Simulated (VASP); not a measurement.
# SnPt (P6_3/mmc) in VASP: a series of runs

The runs below take SnPt through single point, with r2SCAN+D3(BJ).

Everything below comes from runs of VASP 6.6.1. Logs are shortened: lines on timing, memory, paths and dates and some standing lists are left out, and cuts for length are marked.

### Step 1. The cell of the first run

It takes space group P6_3/mmc (No. 194, hexagonal). Conventional cell: a = 4.101 Å, b = 4.101 Å, c = 5.441 Å, α = 90.00°, β = 90.00°, γ = 120.00°. Within 3.6 Å of Sn (site symmetry -6m2) lie 6 Pt at 2.73 Å. Within 3.6 Å of Pt (site symmetry -3m) lie 2 Pt at 2.72 Å and 6 Sn at 2.73 Å.

### Step 2. Single point, r2SCAN+D3(BJ)

Input file POSCAR:

```
SnPt
1.0
    4.1014000000      0.0000000000      0.0000000000
   -2.0507000000      3.5519165900      0.0000000000
    0.0000000000      0.0000000000      5.4405000000
Sn Pt
2 2
Direct
    0.3333333329      0.6666666657      0.2500000000
    0.6666666671      0.3333333343      0.7500000000
    0.0000000000      0.0000000000      0.0000000000
    0.0000000000      0.0000000000      0.5000000000
```

Input file INCAR.step1:

```
PREC     = Accurate       # precision mode
ENCUT    = 520            # plane-wave cutoff, eV
ISMEAR   = -1             # smearing method
SIGMA    = 0.1            # smearing width, eV
LREAL    = F              # projectors in reciprocal space
LASPH    = T              # aspherical terms in the spheres
NELM     = 60             # most SCF steps
NBANDS   = 32             # bands
GGA      = PE             # functional
ALGO     = Normal         # electronic algorithm
EDIFF    = 1E-4           # SCF threshold, eV
LWAVE    = T              # write WAVECAR
LCHARG   = F              # write CHGCAR
```

Input file INCAR.step2:

```
PREC     = Accurate       # precision mode
ENCUT    = 520            # plane-wave cutoff, eV
EDIFF    = 1E-6           # SCF threshold, eV
ISMEAR   = -1             # smearing method
SIGMA    = 0.1            # smearing width, eV
LREAL    = F              # projectors in reciprocal space
LASPH    = T              # aspherical terms in the spheres
NELM     = 60             # most SCF steps
ALGO     = Normal         # electronic algorithm
ISIF     = 2              # what is computed and relaxed
LWAVE    = F              # write WAVECAR
LCHARG   = F              # write CHGCAR
METAGGA  = R2SCAN         # meta-GGA
LMIXTAU  = T            
IVDW     = 12             # dispersion correction
VDW_S6   = 1.0          
VDW_S8   = 0.78981345   
VDW_A1   = 0.49484001   
VDW_A2   = 5.73083694   
NBANDS   = 32             # bands
ISTART   = 1
```

Input file KPOINTS:

```
regular mesh
0
Gamma
  6 6 4
```

Potentials or basis: VASP PAW PBE potentials, release 64 (Sn_d, Pt).

Started as:

```console
$ cat potpaw_PBE.64/Sn_d/POTCAR potpaw_PBE.64/Pt/POTCAR > POTCAR
$ cp INCAR.step1 INCAR
$ mpirun -np 1 vasp_std > vasp.out
$ cp INCAR.step2 INCAR
$ mpirun -np 1 vasp_std > vasp.out
```

OUTCAR:

```text
PREC = Accurate
   ENCUT = 520
   EDIFF = 1E-6
   ISMEAR = -1
   LREAL = F
   LASPH = T
   NELM = 60
   ISIF = 2
   METAGGA = R2SCAN
   IVDW = 12
   ISTART = 1
 IVDW          = 12

 ion  position               nearest neighbor table
   1  0.333  0.667  0.250-   3 2.73   4 2.73   3 2.73   4 2.73   3 2.73   4 2.73   2 3.61   2 3.61
                             2 3.61   2 3.61   2 3.61   2 3.61
   2  0.667  0.333  0.750-   3 2.73   4 2.73   3 2.73   4 2.73   3 2.73   4 2.73   1 3.61   1 3.61
                             1 3.61   1 3.61   1 3.61   1 3.61
   3  0.000  0.000  0.000-   4 2.72   4 2.72   1 2.73   2 2.73   2 2.73   1 2.73   1 2.73   2 2.73

   4  0.000  0.000  0.500-   3 2.72   3 2.72   1 2.73   2 2.73   2 2.73   1 2.73   1 2.73   2 2.73

  LATTYP: Found a hexagonal cell.
 ALAT       =     4.1014000000
 C/A-ratio  =     1.3264982689

  Lattice vectors:

 A1 = (   4.1014000000,   0.0000000000,   0.0000000000)
 A2 = (  -2.0507000000,   3.5519165900,   0.0000000000)
 A3 = (   0.0000000000,   0.0000000000,   5.4405000000)

Analysis of symmetry for initial positions (statically):
=====================================================================
 Subroutine PRICEL returns:
 Original cell was already a primitive cell.

 Routine SETGRP: Setting up the symmetry group for a
 hexagonal supercell.

 Subroutine GETGRP returns: Found 24 space group operations
 (whereof 12 operations were pure point group operations)
 out of a pool of 24 trial point group operations.

The static configuration has the point symmetry D_3d.
 The point group associated with its full space group is D_6h.

Analysis of symmetry for dynamics (positions and initial velocities):
=====================================================================
 Subroutine PRICEL returns:
 Original cell was already a primitive cell.

 Routine SETGRP: Setting up the symmetry group for a
 hexagonal supercell.

 Subroutine GETGRP returns: Found 24 space group operations
 (whereof 12 operations were pure point group operations)
 out of a pool of 24 trial point group operations.

The dynamic configuration has the point symmetry D_3d.
 The point group associated with its full space group is D_6h.

 Subroutine INISYM returns: Found 24 space group operations
 (whereof 12 operations are pure point group operations),
 and found     1 'primitive' translations

----------------------------------------------------------------------------------------

                                     Primitive cell

  volume of cell :      79.2563

[... 81 lines left out ...]
   ICHARG =      0    charge: 1-file 2-atom 10-const
   ISPIN  =      1    spin polarized calculation?
   LNONCOLLINEAR =      F non collinear calculations
   LSORBIT =      F    spin-orbit coupling
   LASPH  =      T    aspherical Exc in radial PAW
   ENCUT  =  520.0 eV  38.22 Ry    6.18 a.u.   7.63  7.63 10.12*2*pi/ulx,y,z
   NELM   =     60;   NELMIN=  2; NELMDL=  0     # of ELM steps
   EDIFF  = 0.1E-05   stopping-criterion for ELM
   LREAL  =      F    real-space projection
[... 7 lines left out ...]
   TEBEG  =    0.0;   TEEND  =   0.0 temperature during run
   PSTRESS=    0.0 pullay stress
   NELECT =      48.0000    total number of electrons
   NUPDOWN=      -1.0000    fix difference up-down
   EMIN   =  10.00;   EMAX   =-10.00  energy-range for DOS
   EFERMI =   0.00;   METHOD = LEGACY
   ISMEAR =    -1;   SIGMA  =   0.10  broadening in eV -4-tet -1-fermi 0-gaus
   EFERMI_NEDOS =   21; number of points for ismear=-14 and -15
   IALGO  =     38    algorithm
   IMIX   =      4    mixing-type and parameters
     AMIX     =   0.40;   BMIX     =  1.00
     AMIX_MAG =   1.60;   BMIX_MAG =  1.00
  volume/ion in A,a.u.               =      19.81       133.71
  Fermi-wavevector in a.u.,A,eV,Ry     =   1.385088  2.617437 26.102349  1.918469
  Thomas-Fermi vector in A             =   2.509531
   LORBIT       =      0    0 simple, 1 ext, 2 COOP (PROOUT), +10 PAW based schemes
   METAGGA = R2SCAN    functional components
   LHFCALC =     F    Hartree Fock is set to
   AEXX    =    0.0000 exact exchange contribution
   IVDW    =    12    specifies the selected vdW correction
   LEPSILON=     F    determine dielectric tensor
   LRPA    =     F    only Hartree local field effects (RPA)
 non-spin polarized calculation
  energy-cutoff  :      520.00
  volume of cell :       79.26
 maximum number of plane-waves:      2175
 NGX is ok and might be reduce to    32
   NGX = 15   NGY = 15   NGZ = 21

 number of electron      47.9999998 magnetization

 Free energy of the ion-electron system (eV)
  ---------------------------------------------------
  ext. energy  EPLUGINS =         0.00000000
  ---------------------------------------------------
  free energy    TOTEN  =      -154.89646061 eV

  energy without entropy =     -154.84176701  energy(sigma->0) =     -154.86911381

 E-fermi :   9.8871     XC(G=0): -12.7409

 val. band max:        9.8822258239   @ k =   0.3333   0.0000   0.0000
 cond. band min:      10.1350807612   @ k =   0.3333   0.1667   0.5000
 fundamental gap:      0.2528549373
 Fermi energy:         9.8870597323

 k-point     1 :       0.0000    0.0000    0.0000
  band No.  band energies     occupation
      1     -12.4231      2.00000
      2     -12.4231      2.00000
      3     -12.3619      2.00000
      4     -12.3619      2.00000
      5     -12.3523      2.00000
      6     -12.3427      2.00000
[... 724 lines left out ...]
     31      18.4345      0.00000
     32      18.4345      0.00000

------------------------ aborting loop because EDIFF is reached ----------------------------------------

 Edisp (eV)   -1.06047

 E8    (eV) :    -0.3980

  FORCE on cell =-STRESS in cart. coord.  units (eV):
  Direction    XX          YY          ZZ          XY          YZ          ZX
  --------------------------------------------------------------------------------------
  -------------------------------------------------------------------------------------
  Total       0.90244     0.90244     1.04024     0.00000     0.00000    -0.00000
  in kB      18.24286    18.24286    21.02870     0.00000     0.00000    -0.00000
  external pressure =       19.17 kB  Pullay stress =        0.00 kB

 VOLUME and BASIS-vectors are now :
 -----------------------------------------------------------------------------
  energy-cutoff  :      520.00
  volume of cell :       79.26
      direct lattice vectors                 reciprocal lattice vectors
     4.101400000  0.000000000  0.000000000     0.243819184  0.140769071  0.000000000
    -2.050700000  3.551916590  0.000000000     0.000000000  0.281538143  0.000000000
     0.000000000  0.000000000  5.440500000     0.000000000  0.000000000  0.183806635

 POSITION                                       TOTAL-FORCE (eV/Angst)
 -----------------------------------------------------------------------------------
      0.00000      2.36794      1.36013        -0.000000     -0.000000      0.000000
      2.05070      1.18397      4.08038         0.000000      0.000000      0.000000
      0.00000      0.00000      0.00000         0.000000      0.000000      0.000000
      0.00000      0.00000      2.72025         0.000000      0.000000      0.000000
 -----------------------------------------------------------------------------------
    total drift:                               -0.000000     -0.000001      0.000000

  FREE ENERGIE OF THE ION-ELECTRON SYSTEM (eV)
  ---------------------------------------------------
  free  energy   TOTEN  =      -155.9569275819 eV

  energy  without entropy=     -155.9022339780  energy(sigma->0) =     -155.92958078
```

OSZICAR.step1:

```text
N       E                     dE             d eps       ncg     rms          rms(c)
DAV:   1     0.485247973535E+03    0.48525E+03   -0.22838E+04  1488   0.223E+03
DAV:   2     0.388409540457E+02   -0.44641E+03   -0.41967E+03  1368   0.607E+02
DAV:   3    -0.204383707306E+02   -0.59279E+02   -0.57580E+02  1584   0.168E+02
DAV:   4    -0.226622066941E+02   -0.22238E+01   -0.22200E+01  1512   0.347E+01
DAV:   5    -0.227328303029E+02   -0.70624E-01   -0.70621E-01  1824   0.646E+00    0.123E+01
DAV:   6    -0.221803585903E+02    0.55247E+00   -0.17280E+00  1456   0.869E+00    0.566E+00
DAV:   7    -0.220864202705E+02    0.93938E-01   -0.14701E-01  1768   0.427E+00    0.295E+00
DAV:   8    -0.220633574056E+02    0.23063E-01   -0.54373E-02  1600   0.177E+00    0.295E-01
DAV:   9    -0.220629027295E+02    0.45468E-03   -0.37980E-03  1784   0.700E-01    0.141E-01
DAV:  10    -0.220629598375E+02   -0.57108E-04   -0.66567E-04  1560   0.248E-01
   1 F= -.22062960E+02 E0= -.22033657E+02  d E =-.586049E-01
```

Wall time 4 min (1 thread of AMD EPYC 7R13 (Zen 3), shared host); peak memory 0.21 GiB.

What came out:

| Item | Value |
| --- | --- |
| Free energy | -155.9569 eV |
| Pressure | 1.9 GPa |
| Band gap on the k mesh | zero (band 24 reaches 12.63 eV, above the bottom of band 25 at 8.32 eV) |
| Dispersion energy per atom | -0.265 eV |

Levels at points of the mesh, in eV from the Fermi level:
```
           k point  band 21  band 22  band 23  band 24  band 25  band 26  band 27  band 28
(0.00, 0.00, 0.00)    -2.11    -2.11     1.31     1.84     1.84     4.20     5.16     5.64
(0.50, 0.00, 0.00)    -2.28    -2.09    -2.07    -1.92    -1.57     1.28     2.83     5.58
(0.00, 0.00, 0.50)    -3.65    -3.65     1.24     1.24     4.31     4.31     4.31     4.31
(0.50, 0.00, 0.50)    -3.18    -3.18    -2.77    -2.77     1.73     1.73     3.77     3.77
```

Caveat: three body term missing; the PAW data sets were made with another functional, which shifts forces and pressure a little; spin-orbit coupling is left out, which moves the levels of the heavy elements; pairwise dispersion overbinds metals, which lowers pressure and volume.

### Step 3. Single point, r2SCAN+D3(BJ)

This run uses another cell than the first one, of 20.11 Å³/atom, 1.015 times its volume.

Input file POSCAR:

```
SnPt
1.0
    4.1225755569      0.0000000000      0.0000000000
   -2.0612877784      3.5702551613      0.0000000000
    0.0000000000      0.0000000000      5.4654437466
Sn Pt
2 2
Direct
    0.3333333333      0.6666666667      0.2500000000
    0.6666666667      0.3333333333      0.7500000000
    0.0000000000      0.0000000000      0.0000000000
    0.0000000000      0.0000000000      0.5000000000
```

Input file INCAR.step1:

```
PREC = Accurate
ENCUT = 520
ISMEAR = -1
SIGMA = 0.1
LREAL = False
LASPH = True
NELM = 80
NBANDS = 32
GGA = PE
ALGO = Normal
EDIFF = 1E-4
LWAVE = True
LCHARG = False
```

Input file INCAR.step2:

```
PREC = Accurate
ENCUT = 520
EDIFF = 1E-7
ISMEAR = -1
SIGMA = 0.1
LREAL = False
LASPH = True
NELM = 80
ALGO = Normal
ISIF = 2
LWAVE = False
LCHARG = False
METAGGA = R2SCAN
LMIXTAU = True
IVDW = 12
VDW_S6 = 1.0
VDW_S8 = 0.78981345
VDW_A1 = 0.49484001
VDW_A2 = 5.73083694
NBANDS = 32
ISTART = 1
```

Input file KPOINTS:

```
Automatic mesh
0
Gamma
  6 6 4
```

Potentials or basis: VASP PAW PBE potentials, release 64 (Sn_d, Pt).

Started as:

```console
$ cat potpaw_PBE.64/Sn_d/POTCAR potpaw_PBE.64/Pt/POTCAR > POTCAR
$ cp INCAR.step1 INCAR
$ mpirun -np 1 vasp_std > vasp.out
$ cp INCAR.step2 INCAR
$ mpirun -np 1 vasp_std > vasp.out
```

Run time: 4.9 min. Hardware: 1 thread of AMD EPYC 7R13 (Zen 3), shared host; peak memory 0.21 GiB.

Results (log left out):

- Free energy: -155.9631 eV
- Pressure: -0.4 GPa
- Band gap on the k mesh: zero (band 24 reaches 12.36 eV, above the bottom of band 25 at 8.13 eV)
- Dispersion energy per atom: -0.261 eV

Levels at points of the mesh, in eV from the Fermi level:
| k point | band 22 | band 23 | band 24 | band 25 | band 26 | band 27 |
| --- | --- | --- | --- | --- | --- | --- |
| (0.00, 0.00, 0.00) | -2.07 | 1.28 | 1.82 | 1.82 | 4.19 | 5.11 |
| (0.50, 0.00, 0.00) | -2.05 | -2.01 | -1.86 | -1.52 | 1.20 | 2.77 |
| (0.00, 0.00, 0.50) | -3.58 | 1.20 | 1.20 | 4.25 | 4.25 | 4.25 |
| (0.50, 0.00, 0.50) | -3.12 | -2.72 | -2.72 | 1.72 | 1.72 | 3.69 |

Caveat: three body term missing; the PAW data sets were made with another functional, which shifts forces and pressure a little; spin-orbit coupling is left out, which moves the levels of the heavy elements; pairwise dispersion overbinds metals, which lowers pressure and volume.
